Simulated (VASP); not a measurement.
# SrNbO3 (Pm-3m) in VASP: single point with r2SCAN

Aim: the single point of SrNbO3 with r2SCAN.

Everything below comes from runs of VASP 6.6.1. Logs are shortened: lines on timing, memory, paths and dates and some standing lists are left out, and cuts for length are marked.

## (1) The cell of the first run

It takes space group Pm-3m (No. 221, cubic). Conventional cell: a = 4.038 Å, b = 4.038 Å, c = 4.038 Å, α = 90.00°, β = 90.00°, γ = 90.00°. Within 3.8 Å of Sr (site symmetry m-3m) lie 12 O at 2.86 Å and 8 Nb at 3.50 Å. Nb (site symmetry m-3m) has 6 O at 2.02 Å within 2.7 Å. Within 2.7 Å of O (site symmetry 4/mmm) lie 2 Nb at 2.02 Å.

## (2) Single point, r2SCAN, collinear spin

Input file POSCAR:

```
SrNbO3
1.0
    4.0379387829      0.0000000000      0.0000000000
    0.0000000000      4.0379387829      0.0000000000
    0.0000000000      0.0000000000      4.0379387829
Sr Nb O
1 1 3
Direct
    0.5000000000      0.5000000000      0.5000000000
    0.0000000000      0.0000000000      0.0000000000
    0.0000000000      0.5000000000      0.0000000000
    0.0000000000      0.0000000000      0.5000000000
    0.5000000000      0.0000000000      0.0000000000
```

Input file INCAR.step1:

```
SYSTEM = SrNbO3
PREC = Accurate
ENCUT = 520
ISMEAR = 0
SIGMA = 0.1
LREAL = .False.
LASPH = .True.
NELM = 150
ISPIN = 2
MAGMOM = 0 0.33 0 0 0
LMAXMIX = 4
NBANDS = 32
GGA = PE
ALGO = Normal
EDIFF = 1E-4
LWAVE = .True.
LCHARG = .False.
```

Input file INCAR.step2:

```
SYSTEM = SrNbO3
PREC = Accurate
ENCUT = 520
EDIFF = 1E-6
ISMEAR = 0
SIGMA = 0.1
LREAL = .False.
LASPH = .True.
NELM = 150
ALGO = Normal
ISIF = 2
LWAVE = .False.
LCHARG = .True.
ISPIN = 2
MAGMOM = 0 0.33 0 0 0
LORBIT = 11
LMAXMIX = 4
METAGGA = R2SCAN
LMIXTAU = .True.
LELF = .True.
LVHAR = .True.
NBANDS = 32
ISTART = 1
```

Input file KPOINTS:

```
Automatic mesh
0
Gamma
  10 10 10
  0 0 0
```

Potentials or basis: VASP PAW PBE potentials, release 64 (Sr_sv, Nb_sv, O).

The run is started by

```bash
$ cat potpaw_PBE.64/Sr_sv/POTCAR potpaw_PBE.64/Nb_sv/POTCAR potpaw_PBE.64/O/POTCAR > POTCAR
$ cp INCAR.step1 INCAR
$ mpirun -np 1 vasp_std > vasp.out
$ cp INCAR.step2 INCAR
$ mpirun -np 1 vasp_std > vasp.out
```

OUTCAR:

```text
SYSTEM = SrNbO3
   PREC = Accurate
   ENCUT = 520
   EDIFF = 1E-6
   ISMEAR = 0
   LREAL = .False.
   LASPH = .True.
   NELM = 150
   ISIF = 2
   ISPIN = 2
   LORBIT = 11
   METAGGA = R2SCAN
   ISTART = 1

 ion  position               nearest neighbor table
   1  0.500  0.500  0.500-   3 2.86   4 2.86   5 2.86   3 2.86   5 2.86   4 2.86   5 2.86   5 2.86
                             3 2.86   4 2.86   3 2.86   4 2.86   2 3.50   2 3.50   2 3.50   2 3.50
   2  0.000  0.000  0.000-   3 2.02   4 2.02   5 2.02   4 2.02   3 2.02   5 2.02   1 3.50   1 3.50
                             1 3.50   1 3.50   1 3.50   1 3.50   1 3.50   1 3.50
   3  0.000  0.500  0.000-   2 2.02   2 2.02   1 2.86   1 2.86   1 2.86   1 2.86
   4  0.000  0.000  0.500-   2 2.02   2 2.02   1 2.86   1 2.86   1 2.86   1 2.86
   5  0.500  0.000  0.000-   2 2.02   2 2.02   1 2.86   1 2.86   1 2.86   1 2.86

  LATTYP: Found a simple cubic cell.
 ALAT       =     4.0379387829

  Lattice vectors:

 A1 = (   4.0379387829,   0.0000000000,   0.0000000000)
 A2 = (   0.0000000000,   4.0379387829,   0.0000000000)
 A3 = (   0.0000000000,   0.0000000000,   4.0379387829)

Analysis of symmetry for initial positions (statically):
=====================================================================
 Subroutine PRICEL returns:
 Original cell was already a primitive cell.

 Routine SETGRP: Setting up the symmetry group for a
 simple cubic supercell.

 Subroutine GETGRP returns: Found 48 space group operations
 (whereof 48 operations were pure point group operations)
 out of a pool of 48 trial point group operations.

The static configuration has the point symmetry O_h .

Analysis of symmetry for dynamics (positions and initial velocities):
=====================================================================
 Subroutine PRICEL returns:
 Original cell was already a primitive cell.

 Routine SETGRP: Setting up the symmetry group for a
 simple cubic supercell.

 Subroutine GETGRP returns: Found 48 space group operations
 (whereof 48 operations were pure point group operations)
 out of a pool of 48 trial point group operations.

The dynamic configuration has the point symmetry O_h .

Analysis of structural, dynamic, and magnetic symmetry:
=====================================================================
 Subroutine PRICEL returns:
 Original cell was already a primitive cell.

 Routine SETGRP: Setting up the symmetry group for a
 simple cubic supercell.

 Subroutine GETGRP returns: Found 48 space group operations
 (whereof 48 operations were pure point group operations)
 out of a pool of 48 trial point group operations.

[... 137 lines left out ...]
 spin polarized calculation
 Gauss-broadening in eV      SIGMA  =   0.10
  energy-cutoff  :      520.00
  volume of cell :       65.84
 maximum number of plane-waves:      1800
   NGX = 15   NGY = 15   NGZ = 15

 number of electron      40.9999976 magnetization       0.0015010

 Free energy of the ion-electron system (eV)
  ---------------------------------------------------
  ext. energy  EPLUGINS =         0.00000000
  ---------------------------------------------------
  free energy    TOTEN  =       -73.44902719 eV

  energy without entropy =      -73.43954483  energy(sigma->0) =      -73.44428601

 E-fermi :   7.8560     XC(G=0): -11.7124

 val. band max:        7.8202227888   @ k =   0.5000   0.2000   0.0000
 cond. band min:       7.8677327860   @ k =   0.2000   0.2000   0.1000
 fundamental gap:      0.0475099972
 Fermi energy:         7.8560260706

 spin component 1

 k-point     1 :       0.0000    0.0000    0.0000
  band No.  band energies     occupation
      1     -50.8790      1.00000
      2     -30.2097      1.00000
      3     -26.3294      1.00000
      4     -26.3294      1.00000
      5     -26.3294      1.00000
      6     -14.1238      1.00000
[... 829 lines left out ...]
     31      13.5319      0.00000
     32      18.1074      0.00000

 [... further k-points ...]

 spin component 2

 k-point     1 :       0.0000    0.0000    0.0000
  band No.  band energies     occupation
      1     -50.8780      1.00000
      2     -30.2097      1.00000
      3     -26.3282      1.00000
      4     -26.3282      1.00000
      5     -26.3282      1.00000
      6     -14.1238      1.00000
[... 829 lines left out ...]
     31      13.5321      0.00000
     32      18.1076      0.00000

 [... further k-points ...]

------------------------ aborting loop because EDIFF is reached ----------------------------------------

  FORCE on cell =-STRESS in cart. coord.  units (eV):
  Direction    XX          YY          ZZ          XY          YZ          ZX
  --------------------------------------------------------------------------------------
  -------------------------------------------------------------------------------------
  Total        0.0285032      0.0285032      0.0285032     -0.0000000      0.0000000     -0.0000000
  in kB        0.6936256      0.6936256      0.6936256     -0.0000000      0.0000000     -0.0000000
  external PRESSURE =       0.6936256 kB  Pullay stress =       0.0000000 kB

 VOLUME and BASIS-vectors are now :
 -----------------------------------------------------------------------------
  energy-cutoff  :      520.00
  volume of cell :       65.84
      direct lattice vectors                 reciprocal lattice vectors
     4.037938783  0.000000000  0.000000000     0.247651105  0.000000000  0.000000000
     0.000000000  4.037938783  0.000000000     0.000000000  0.247651105  0.000000000
     0.000000000  0.000000000  4.037938783     0.000000000  0.000000000  0.247651105

 POSITION                                       TOTAL-FORCE (eV/Angst)
 -----------------------------------------------------------------------------------
      2.01897      2.01897      2.01897         0.000000      0.000000      0.000000
      0.00000      0.00000      0.00000         0.000000      0.000000      0.000000
      0.00000      2.01897      0.00000         0.000000      0.000000      0.000000
      0.00000      0.00000      2.01897         0.000000      0.000000      0.000000
      2.01897      0.00000      0.00000         0.000000      0.000000      0.000000
 -----------------------------------------------------------------------------------
    total drift:                                0.000000     -0.000000      0.000000

  FREE ENERGIE OF THE ION-ELECTRON SYSTEM (eV)
  ---------------------------------------------------
  free  energy   TOTEN  =       -73.4490271929 eV

  energy  without entropy=      -73.4395448327  energy(sigma->0) =      -73.44428601

 total charge

# of ion       s       p       d       tot
------------------------------------------
    1        1.993   5.867   0.168   8.029
    2        2.180   6.111   2.191  10.483
    3        1.566   3.520   0.000   5.086
    4        1.566   3.520   0.000   5.086
    5        1.566   3.520   0.000   5.086
--------------------------------------------------
tot          8.871  22.537   2.360  33.768

 magnetization (x)

# of ion       s       p       d       tot
------------------------------------------
    1       -0.000   0.000   0.000   0.000
    2        0.000   0.000   0.001   0.001
    3       -0.000  -0.000   0.000  -0.000
    4       -0.000  -0.000   0.000  -0.000
    5       -0.000  -0.000   0.000  -0.000
--------------------------------------------------
tot          0.000   0.000   0.001   0.001
```

OUTCAR.step1:

```text
SYSTEM = SrNbO3
   PREC = Accurate
   ENCUT = 520
   ISMEAR = 0
   LREAL = .False.
   LASPH = .True.
[... 1937 lines left out ...]
      0.00000      2.01897      0.00000         0.000000      0.000000      0.000000
      0.00000      0.00000      2.01897         0.000000      0.000000      0.000000
      2.01897      0.00000      0.00000         0.000000      0.000000      0.000000
 -----------------------------------------------------------------------------------
    total drift:                                0.000000     -0.000000      0.000000

  FREE ENERGIE OF THE ION-ELECTRON SYSTEM (eV)
  ---------------------------------------------------
  free  energy   TOTEN  =       -40.9753335546 eV

  energy  without entropy=      -40.9659817636  energy(sigma->0) =      -40.97065766
```

OSZICAR.step1:

```text
N       E                     dE             d eps       ncg     rms          rms(c)
DAV:   1     0.329958907674E+03    0.32996E+03   -0.22084E+04  7168   0.127E+03
DAV:   2    -0.239036341202E+02   -0.35386E+03   -0.33944E+03  8672   0.393E+02
DAV:   3    -0.468210004082E+02   -0.22917E+02   -0.22578E+02 11024   0.909E+01
DAV:   4    -0.477538145607E+02   -0.93281E+00   -0.92969E+00 10840   0.153E+01
DAV:   5    -0.477713419754E+02   -0.17527E-01   -0.17524E-01 10336   0.193E+00    0.198E+01
DAV:   6    -0.411390388418E+02    0.66323E+01   -0.24904E+01 10632   0.331E+01    0.115E+01
DAV:   7    -0.409874316710E+02    0.15161E+00   -0.16421E+00  9832   0.844E+00    0.768E+00
DAV:   8    -0.409821328460E+02    0.52988E-02   -0.34397E-01 10040   0.451E+00    0.154E+00
DAV:   9    -0.409745853311E+02    0.75475E-02   -0.36105E-02 10872   0.132E+00    0.561E-01
DAV:  10    -0.409747888622E+02   -0.20353E-03   -0.29946E-03 10408   0.374E-01    0.399E-01
DAV:  11    -0.409752975960E+02   -0.50873E-03   -0.64470E-04  9952   0.177E-01    0.131E-01
DAV:  12    -0.409753335546E+02   -0.35959E-04   -0.12538E-04  6888   0.105E-01
   1 F= -.40975334E+02 E0= -.40970658E+02  d E =-.935179E-02  mag=     0.0008
```

Wall time 17 min (1 thread of Intel Xeon 8259CL, shared host); peak memory 0.33 GiB.

What came out:

```
Free energy                                           : -73.4490 eV
Pressure                                              : 0.1 GPa
Net moment                                            : 0.00 μB per cell
Valence electrons inside the program's atomic spheres : Sr 8.03; Nb 10.48; O 5.09
```

Caveat: the PAW data sets were made with another functional, which shifts forces and pressure a little.
